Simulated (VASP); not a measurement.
# LuSi2 (P6/mmm) in VASP: a series of runs

LuSi2 is run at these levels: PBEsol; tasks: electric field gradients.

All numbers are computed with VASP 6.6.1; they aren't measurements. Logs are shortened: lines on timing, memory, paths and dates and some standing lists are left out, and cuts for length are marked.

## 1. The cell of the first run

It takes space group P6/mmm (No. 191, hexagonal). The conventional cell has a = 3.673 Å, b = 3.673 Å, c = 3.967 Å, α = 90.00°, β = 90.00°, γ = 120.00°. Lu (site symmetry 6/mmm) has 12 Si at 2.90 Å and 6 Lu at 3.67 Å within 3.8 Å. Si (site symmetry -6m2) has 3 Si at 2.12 Å and 6 Lu at 2.90 Å within 3.0 Å.

## 2. Electric field gradients, PBEsol (15.45 Å³/atom)

The input, INCAR:

```
ALGO = Normal ; EDIFF = 1E-8
ENCUT = 520 ; GGA = PS
GGA_COMPAT = F ; ISIF = 2
ISMEAR = -1 ; LASPH = T
LCHARG = F ; LEFG = T
LREAL = F ; LWAVE = F
NBANDS = 24 ; NELM = 120
PREC = Accurate ; SIGMA = 0.05
```

The input, KPOINTS:

```
k-points
0
Gamma
  13 13 10
```

The input, POSCAR:

```
LuSi2
1.0
    3.6734499165      0.0000000000      0.0000000000
   -1.8367249582      3.1813009472      0.0000000000
    0.0000000000      0.0000000000      3.9673237403
Lu Si
1 2
Direct
    0.0000000000      0.0000000000      0.0000000000
    0.3333333333      0.6666666667      0.5000000000
    0.6666666667      0.3333333333      0.5000000000
```

Potentials or basis: VASP PAW PBE potentials, release 64 (Lu, Si).

Run with:

```sh
> cat potpaw_PBE.64/Lu/POTCAR potpaw_PBE.64/Si/POTCAR > POTCAR
> mpirun -np 1 vasp_std > vasp.out
```

OUTCAR:

```text
EDIFF = 1E-8
   ENCUT = 520
   GGA = PS
   ISIF = 2
   ISMEAR = -1
   LASPH = T
   LREAL = F
   NELM = 120
   PREC = Accurate

 ion  position               nearest neighbor table
   1  0.000  0.000  0.000-   2 2.90   3 2.90   2 2.90   3 2.90   2 2.90   2 2.90   3 2.90   3 2.90
                             3 2.90   3 2.90   2 2.90   2 2.90
   2  0.333  0.667  0.500-   3 2.12   3 2.12   3 2.12   1 2.90   1 2.90   1 2.90   1 2.90   1 2.90
                             1 2.90
   3  0.667  0.333  0.500-   2 2.12   2 2.12   2 2.12   1 2.90   1 2.90   1 2.90   1 2.90   1 2.90
                             1 2.90

  LATTYP: Found a hexagonal cell.
 ALAT       =     3.6734499165
 C/A-ratio  =     1.0799994094

  Lattice vectors:

 A1 = (   3.6734499165,   0.0000000000,   0.0000000000)
 A2 = (  -1.8367249582,   3.1813009472,   0.0000000000)
 A3 = (   0.0000000000,   0.0000000000,   3.9673237403)

Analysis of symmetry for initial positions (statically):
=====================================================================
 Subroutine PRICEL returns:
 Original cell was already a primitive cell.

 Routine SETGRP: Setting up the symmetry group for a
 hexagonal supercell.

 Subroutine GETGRP returns: Found 24 space group operations
 (whereof 24 operations were pure point group operations)
 out of a pool of 24 trial point group operations.

The static configuration has the point symmetry D_6h.

Analysis of symmetry for dynamics (positions and initial velocities):
=====================================================================
 Subroutine PRICEL returns:
 Original cell was already a primitive cell.

 Routine SETGRP: Setting up the symmetry group for a
 hexagonal supercell.

 Subroutine GETGRP returns: Found 24 space group operations
 (whereof 24 operations were pure point group operations)
 out of a pool of 24 trial point group operations.

The dynamic configuration has the point symmetry D_6h.

 Subroutine INISYM returns: Found 24 space group operations
 (whereof 24 operations are pure point group operations),
 and found     1 'primitive' translations

----------------------------------------------------------------------------------------

                                     Primitive cell

  volume of cell :      46.3635

  direct lattice vectors                    reciprocal lattice vectors
     3.673449917  0.000000000  0.000000000     0.272223665  0.157168406  0.000000000
    -1.836724958  3.181300947  0.000000000     0.000000000  0.314336813  0.000000000
     0.000000000  0.000000000  3.967323740     0.000000000  0.000000000  0.252059087

  length of vectors
     3.673449917  3.673449916  3.967323740     0.314336813  0.314336813  0.252059087

  position of ions in fractional coordinates (direct lattice)
     0.000000000  0.000000000  0.000000000
     0.333333333  0.666666667  0.500000000
     0.666666667  0.333333333  0.500000000

  ion indices of the primitive-cell ions
   primitive index   ion index
                 1           1
                 2           2
                 3           3

----------------------------------------------------------------------------------------

 KPOINTS: k-points

Automatic generation of k-mesh.
 Grid dimensions read from file:
 generate k-points for:   13   13   10

 Generating k-lattice:

  Cartesian coordinates                     Fractional coordinates (reciprocal lattice)
     0.020940282  0.012089877  0.000000000     0.076923077  0.000000000  0.000000000
     0.000000000  0.024179755  0.000000000     0.000000000  0.076923077  0.000000000
     0.000000000  0.000000000  0.025205909     0.000000000  0.000000000  0.100000000

  Length of vectors
     0.024179755  0.024179755  0.025205909

  Shift w.r.t. Gamma in fractional coordinates (k-lattice)
     0.000000000  0.000000000  0.000000000

 Subroutine IBZKPT returns following result:
 ===========================================

 Found    126 irreducible k-points:

 Following reciprocal coordinates:
            Coordinates               Weight
  0.000000  0.000000  0.000000      1.000000
  0.076923  0.000000  0.000000      6.000000
  0.153846  0.000000  0.000000      6.000000
  0.230769  0.000000  0.000000      6.000000
  0.307692  0.000000  0.000000      6.000000
  0.384615  0.000000  0.000000      6.000000
[... 16 lines left out ...]
  0.076923  0.000000  0.100000     12.000000
  0.153846  0.000000  0.100000     12.000000
 [... further k-points ...]
   k-points           NKPTS =    126   k-points in BZ     NKDIM =    126   number of bands    NBANDS=     24
   number of dos      NEDOS =    301   number of ions     NIONS =      3
   total plane-waves  NPLWV =  23520
   dimension x,y,z NGX =    28 NGY =   28 NGZ =   30
   dimension x,y,z NGXF=    56 NGYF=   56 NGZF=   60
   ions per type =               1   2
   NGX,Y,Z   is equivalent  to a cutoff of  12.67, 12.67, 12.57 a.u.
   NGXF,Y,Z  is equivalent  to a cutoff of  25.34, 25.34, 25.14 a.u.
 SYSTEM =  unknown system
   PREC   = accura    normal or accurate (medium, high low for compatibility)
   ISTART =      0    job   : 0-new  1-cont  2-samecut
   ICHARG =      2    charge: 1-file 2-atom 10-const
   ISPIN  =      1    spin polarized calculation?
   LNONCOLLINEAR =      F non collinear calculations
   LSORBIT =      F    spin-orbit coupling
   LASPH  =      T    aspherical Exc in radial PAW
   ENCUT  =  520.0 eV  38.22 Ry    6.18 a.u.   6.83  6.83  7.38*2*pi/ulx,y,z
   NELM   =    120;   NELMIN=  2; NELMDL= -5     # of ELM steps
   EDIFF  = 0.1E-07   stopping-criterion for ELM
   LREAL  =      F    real-space projection
   EDIFFG = 0.1E-06   stopping-criterion for IOM
   NSW    =      0    number of steps for IOM
   IBRION =     -1    ionic relax: 0-MD 1-quasi-New 2-CG
   NFREE  =      0    steps in history (QN), initial steepest desc. (CG)
   ISIF   =      2    stress and relaxation
   ISYM   =      2    0-nonsym 1-usesym 2-fastsym
   POTIM  = 0.5000    time-step for ionic-motion
   TEBEG  =    0.0;   TEEND  =   0.0 temperature during run
   PSTRESS=    0.0 pullay stress
   NELECT =      33.0000    total number of electrons
   NUPDOWN=      -1.0000    fix difference up-down
   EMIN   =  10.00;   EMAX   =-10.00  energy-range for DOS
   EFERMI =   0.00;   METHOD = LEGACY
   ISMEAR =    -1;   SIGMA  =   0.05  broadening in eV -4-tet -1-fermi 0-gaus
   EFERMI_NEDOS =   21; number of points for ismear=-14 and -15
   IALGO  =     38    algorithm
   IMIX   =      4    mixing-type and parameters
     AMIX     =   0.40;   BMIX     =  1.00
     AMIX_MAG =   1.60;   BMIX_MAG =  1.00
  volume/ion in A,a.u.               =      15.45       104.29
  Fermi-wavevector in a.u.,A,eV,Ry     =   1.461686  2.762185 29.069185  2.136525
  Thomas-Fermi vector in A             =   2.577988
   LORBIT       =      0    0 simple, 1 ext, 2 COOP (PROOUT), +10 PAW based schemes
   GGA     = PS    functional components
   LHFCALC =     F    Hartree Fock is set to
   AEXX    =    0.0000 exact exchange contribution
   IVDW    =     0    specifies the selected vdW correction
   LEPSILON=     F    determine dielectric tensor
   LRPA    =     F    only Hartree local field effects (RPA)
 non-spin polarized calculation
  energy-cutoff  :      520.00
  volume of cell :       46.36
 maximum number of plane-waves:      1264
 NGX is ok and might be reduce to    28
   NGX = 13   NGY = 13   NGZ = 15

 number of electron      32.9999997 magnetization

 Free energy of the ion-electron system (eV)
  ---------------------------------------------------
  ext. energy  EPLUGINS =         0.00000000
  ---------------------------------------------------
  free energy    TOTEN  =       -17.06509354 eV

  energy without entropy =      -17.05104408  energy(sigma->0) =      -17.05806881

 E-fermi :   8.3203     XC(G=0): -12.0190

 val. band max:        8.3159046915   @ k =   0.2308   0.0769   0.4000
 cond. band min:       8.3282193182   @ k =   0.2308   0.0769   0.5000
 fundamental gap:      0.0123146267
 Fermi energy:         8.3203157998

 k-point     1 :       0.0000    0.0000    0.0000
  band No.  band energies     occupation
      1     -47.8592      2.00000
      2     -18.6542      2.00000
      3     -18.4869      2.00000
      4     -18.4869      2.00000
      5      -5.7010      2.00000
      6       3.1091      2.00000
[... 16 lines left out ...]
     23      12.2653      0.00000
     24      12.6778      0.00000
[... 598 lines left out ...]
      2     -18.6571      2.00000
      3     -18.5443      2.00000
      4     -18.4991      2.00000
      5      -5.2433      2.00000
      6       2.9143      2.00000
[... 16 lines left out ...]
     23      12.5304      0.00000
     24      13.8842      0.00000

 [... further k-points ...]
[... 5 lines left out ...]
  --------------------------------------------------------------------------------------
  -------------------------------------------------------------------------------------
  Total       10.4488299     10.4488299      0.4713484      0.0000000     -0.0000000      0.0000000
  in kB      361.0785765    361.0785765     16.2883128      0.0000000     -0.0000000      0.0000000
  external PRESSURE =     246.1484886 kB  Pullay stress =       0.0000000 kB

 VOLUME and BASIS-vectors are now :
 -----------------------------------------------------------------------------
  energy-cutoff  :      520.00
  volume of cell :       46.36
      direct lattice vectors                 reciprocal lattice vectors
     3.673449917  0.000000000  0.000000000     0.272223665  0.157168406  0.000000000
    -1.836724958  3.181300947  0.000000000     0.000000000  0.314336813  0.000000000
     0.000000000  0.000000000  3.967323740     0.000000000  0.000000000  0.252059087

 POSITION                                       TOTAL-FORCE (eV/Angst)
 -----------------------------------------------------------------------------------
      0.00000      0.00000      0.00000         0.000000     -0.000000      0.000000
     -0.00000      2.12087      1.98366        -0.000000      0.000000      0.000000
      1.83672      1.06043      1.98366         0.000000     -0.000000      0.000000
 -----------------------------------------------------------------------------------
    total drift:                               -0.000000      0.000000      0.000000

  FREE ENERGIE OF THE ION-ELECTRON SYSTEM (eV)
  ---------------------------------------------------
  free  energy   TOTEN  =       -17.0650935402 eV

  energy  without entropy=      -17.0510440783  energy(sigma->0) =      -17.05806881

 Electric field gradients (V/A^2)
---------------------------------------------------------------------
 ion       V_xx      V_yy      V_zz      V_xy      V_xz      V_yz
---------------------------------------------------------------------
   1      -0.314    -0.312     0.626     0.002    -0.000    -0.000
   2      -4.789    -4.788     9.577     0.000     0.000    -0.000
   3      -4.789    -4.788     9.577     0.000    -0.000     0.000
---------------------------------------------------------------------

 Electric field gradients after diagonalization (V/A^2)
 (convention: |V_zz| > |V_xx| > |V_yy|)
----------------------------------------------------------------------
 ion       V_xx      V_yy      V_zz     asymmetry (V_yy - V_xx)/ V_zz
----------------------------------------------------------------------
   1      -0.315    -0.310     0.626       0.008
   2      -4.789    -4.788     9.577       0.000
   3      -4.789    -4.788     9.577       0.000
----------------------------------------------------------------------

           NMR quadrupolar parameters

 Cq : quadrupolar parameter    Cq=e*Q*V_zz/h
 eta: asymmetry parameters     (V_yy - V_xx)/ V_zz
 Q  : nuclear electric quadrupole moment in mb (millibarn)
----------------------------------------------------------------------
 ion       Cq(MHz)       eta       Q (mb)
----------------------------------------------------------------------
   1       0.002       0.008       1.000
   2       0.023       0.000       1.000
   3       0.023       0.000       1.000
----------------------------------------------------------------------
```

It took 91 s on 1 thread of AMD EPYC 9R14 (Zen 4), shared host; peak memory 0.25 GiB.

What came out:

| Item | Value |
| --- | --- |
| Free energy | -17.0651 eV |
| Pressure | 24.6 GPa |
| Band gap on the k mesh | zero (an odd number of electrons rules out a gap without spin polarisation) |
| Largest electric field gradient by atom | Lu +0.6; Si +9.6 V/Å² |

Stress tensor (GPa, compression positive):
```
36.11  0.00  0.00
 0.00 36.11  0.00
 0.00  0.00  1.63
```

Electric field gradients, principal values (V/Å²):
```tsv
atom	least	middle	greatest (by size)
1 Lu	-0.310	-0.315	0.626
2 Si	-4.788	-4.789	9.577
3 Si	-4.788	-4.789	9.577
```

Caveat: the cell stands under pressure; without QUAD_EFG the Cq values of the log hold for a quadrupole moment of 1 mb, not for the nuclei; the PAW data sets were made with another functional, which shifts forces and pressure a little; spin-orbit coupling is left out, which moves the levels of the heavy elements.

## 3. Electric field gradients, PBEsol (15.78 Å³/atom)

This run uses another cell than the first one, of 15.78 Å³/atom.

The input, INCAR:

```
SYSTEM = LuSi2
PREC     = Accurate       ! precision mode
ENCUT    = 520            ! plane-wave cutoff, eV
EDIFF    = 1E-8           ! SCF threshold, eV
ISMEAR   = -1             ! smearing method
SIGMA    = 0.05           ! smearing width, eV
LREAL    = .FALSE.        ! projectors in reciprocal space
LASPH    = .TRUE.         ! aspherical terms in the spheres
NELM     = 80             ! most SCF steps
ALGO     = Normal         ! electronic algorithm
ISIF     = 2              ! what is computed and relaxed
LWAVE    = .FALSE.        ! write WAVECAR
LCHARG   = .FALSE.        ! write CHGCAR
GGA      = PS             ! functional
LEFG     = .TRUE.       
NBANDS   = 24             ! bands
```

The input, KPOINTS:

```
regular mesh
0
G
  13 13 10
  0 0 0
```

The input, POSCAR:

```
LuSi2
1.0
    3.6993201345      0.0000000000      0.0000000000
   -1.8496600672      3.2037052131      0.0000000000
    0.0000000000      0.0000000000      3.9952635604
Lu Si
1 2
Direct
    0.0000000000      0.0000000000      0.0000000000
    0.3333333333      0.6666666667      0.5000000000
    0.6666666667      0.3333333333      0.5000000000
```

Potentials or basis: VASP PAW PBE potentials, release 64 (Lu, Si).

Run with:

```sh
> cat potpaw_PBE.64/Lu/POTCAR potpaw_PBE.64/Si/POTCAR > POTCAR
> mpirun -np 1 vasp_std > vasp.out
```

OUTCAR:

```text
SYSTEM = LuSi2
   PREC = Accurate
   ENCUT = 520
   EDIFF = 1E-8
   ISMEAR = -1
   LREAL = .FALSE.
   LASPH = .TRUE.
   NELM = 80
   ISIF = 2
   GGA = PS

 ion  position               nearest neighbor table
   1  0.000  0.000  0.000-   2 2.92   3 2.92   2 2.92   3 2.92   2 2.92   2 2.92   3 2.92   3 2.92
                             3 2.92   3 2.92   2 2.92   2 2.92
   2  0.333  0.667  0.500-   3 2.14   3 2.14   3 2.14   1 2.92   1 2.92   1 2.92   1 2.92   1 2.92
                             1 2.92
   3  0.667  0.333  0.500-   2 2.14   2 2.14   2 2.14   1 2.92   1 2.92   1 2.92   1 2.92   1 2.92
                             1 2.92

  LATTYP: Found a hexagonal cell.
 ALAT       =     3.6993201345
 C/A-ratio  =     1.0799994094
[... 875 lines left out ...]
 ion       V_xx      V_yy      V_zz      V_xy      V_xz      V_yz
---------------------------------------------------------------------
   1       1.506     1.510    -3.015     0.003     0.000     0.000
   2      -4.197    -4.196     8.393     0.000     0.000    -0.000
   3      -4.197    -4.196     8.393     0.000    -0.000    -0.000
---------------------------------------------------------------------

 Electric field gradients after diagonalization (V/A^2)
 (convention: |V_zz| > |V_xx| > |V_yy|)
----------------------------------------------------------------------
 ion       V_xx      V_yy      V_zz     asymmetry (V_yy - V_xx)/ V_zz
----------------------------------------------------------------------
   1       1.511     1.504    -3.015       0.003
   2      -4.197    -4.196     8.393       0.000
   3      -4.197    -4.196     8.393       0.000
----------------------------------------------------------------------

           NMR quadrupolar parameters

 Cq : quadrupolar parameter    Cq=e*Q*V_zz/h
 eta: asymmetry parameters     (V_yy - V_xx)/ V_zz
 Q  : nuclear electric quadrupole moment in mb (millibarn)
----------------------------------------------------------------------
 ion       Cq(MHz)       eta       Q (mb)
----------------------------------------------------------------------
   1      -0.007       0.003       1.000
   2       0.020       0.000       1.000
   3       0.020       0.000       1.000
----------------------------------------------------------------------
```

stdout:

```text
POSCAR found type information on POSCAR LuSi
 POSCAR found :  2 types and       3 ions
 scaLAPACK will be used
 -----------------------------------------------------------------------------
|                                                                             |
|                                                                             |
|     You enforced a specific xc type in the INCAR file but a different       |
|     I HOPE YOU KNOW WHAT YOU ARE DOING!                                     |
|                                                                             |
 -----------------------------------------------------------------------------

 LDA part: xc-table for (Slater+PW92), standard interpolation
 POSCAR, INCAR and KPOINTS ok, starting setup
 FFT: planning ... GRIDC
 FFT: planning ... GRID_SOFT
 FFT: planning ... GRID
 WAVECAR not read
 entering main loop
ion   1

ion   2

ion   3
```

Wall time 77 s (1 thread of Intel Xeon 6975P-C (Granite Rapids), shared host); peak memory 0.28 GiB.

Results:

```yaml
Free_energy: -17.2044 eV
Pressure: 20.6 GPa
Band_gap_on_the_k_mesh: zero (an odd number of electrons rules out a gap without spin polarisation)
Largest_electric_field_gradient_by_atom: Lu -3.0; Si +8.4 V/Å²
```

Levels at points of the mesh, in eV from the Fermi level:
```csv
k point,band 13,band 14,band 15,band 16,band 17,band 18,band 19,band 20,band 21,band 22
"(0.00, 0.00, 0.00)",-3.58,-3.58,-3.41,-2.62,0.88,1.19,1.19,2.88,2.88,3.87
"(0.00, 0.00, 0.50)",-5.06,-2.58,-2.58,-1.11,-1.11,0.63,0.63,2.09,2.46,3.88
```

Electric field gradients, principal values (V/Å²):
```tsv
atom	least	middle	greatest (by size)
1 Lu	1.504	1.511	-3.015
2 Si	-4.196	-4.197	8.393
3 Si	-4.196	-4.197	8.393
```

Caveat: the cell stands under pressure; without QUAD_EFG the Cq values of the log hold for a quadrupole moment of 1 mb, not for the nuclei; the PAW data sets were made with another functional, which shifts forces and pressure a little; spin-orbit coupling is left out, which moves the levels of the heavy elements.

(Continued in part 2 of 2.)
